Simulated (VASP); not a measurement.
Input of a VASP 6.6.1 run:

File run.py:

```python
from ase.calculators.vasp import Vasp
from ase.dft.bandgap import bandgap
from ase.spacegroup import crystal

atoms = crystal(
    ['Cu', 'P', 'Li'],
    basis=[[0.5, 0.0, 0.25], [0.5, 0.5, 0.112], [0.0, 0.0, 0.0]],
    spacegroup=139,
    setting=1,
    cellpar=[3.887, 3.887, 9.55, 90.0, 90.0, 90.0],
    primitive_cell=True,
)
calc = Vasp(
    directory='calc',
    xc='optb86b-vdw',
    pp='PBE',
    setups='materialsproject',
    prec='Accurate',
    encut=520,
    ediff=1e-07,
    ismear=0,
    sigma=0.05,
    lreal=False,
    lasph=True,
    nelm=80,
    algo='Fast',
    isif=2,
    lwave=False,
    lcharg=False,
    kpts=[10, 10, 10],
    gamma=True,
    nbands=32,
)
atoms.calc = calc

print('energy (eV):', atoms.get_potential_energy())
print('free energy (eV):', atoms.get_potential_energy(force_consistent=True))
print('forces (eV/A):')
print(atoms.get_forces())
print('stress (eV/A^3, Voigt):', atoms.get_stress())
print('Fermi level (eV):', calc.get_fermi_level())
gap, top, bottom = bandgap(calc)
print('band gap (eV):', gap, 'from (spin, k, band)', top, 'to', bottom)
```

Potentials or basis: VASP PAW PBE potentials, release 64 (Cu_pv, P, Li_sv).

Run with:

```bash
$ python run.py
```

Problem. What does it give for the largest force?

Solution. 0.281 eV/Å.

Problem. What does it give for the band gap on the k mesh?

Solution. None (metal or under the smearing width).

Forces in eV/Å, atoms in the order of the input:
```
Cu   0.000  0.000  0.000
Cu   0.000  0.000  0.000
P    0.000  0.000  0.281
P    0.000  0.000 -0.281
Li   0.000  0.000  0.000
```

Caveat: the PAW data sets were made with another functional, which shifts forces and pressure a little.

Run time: the optB86b-vdW single point behind this (5 atoms in its input) took 16 min on one MPI rank of Intel Xeon Platinum 8259CL (Skylake/Cascade Lake). The host was shared with other jobs, which can slow a run.
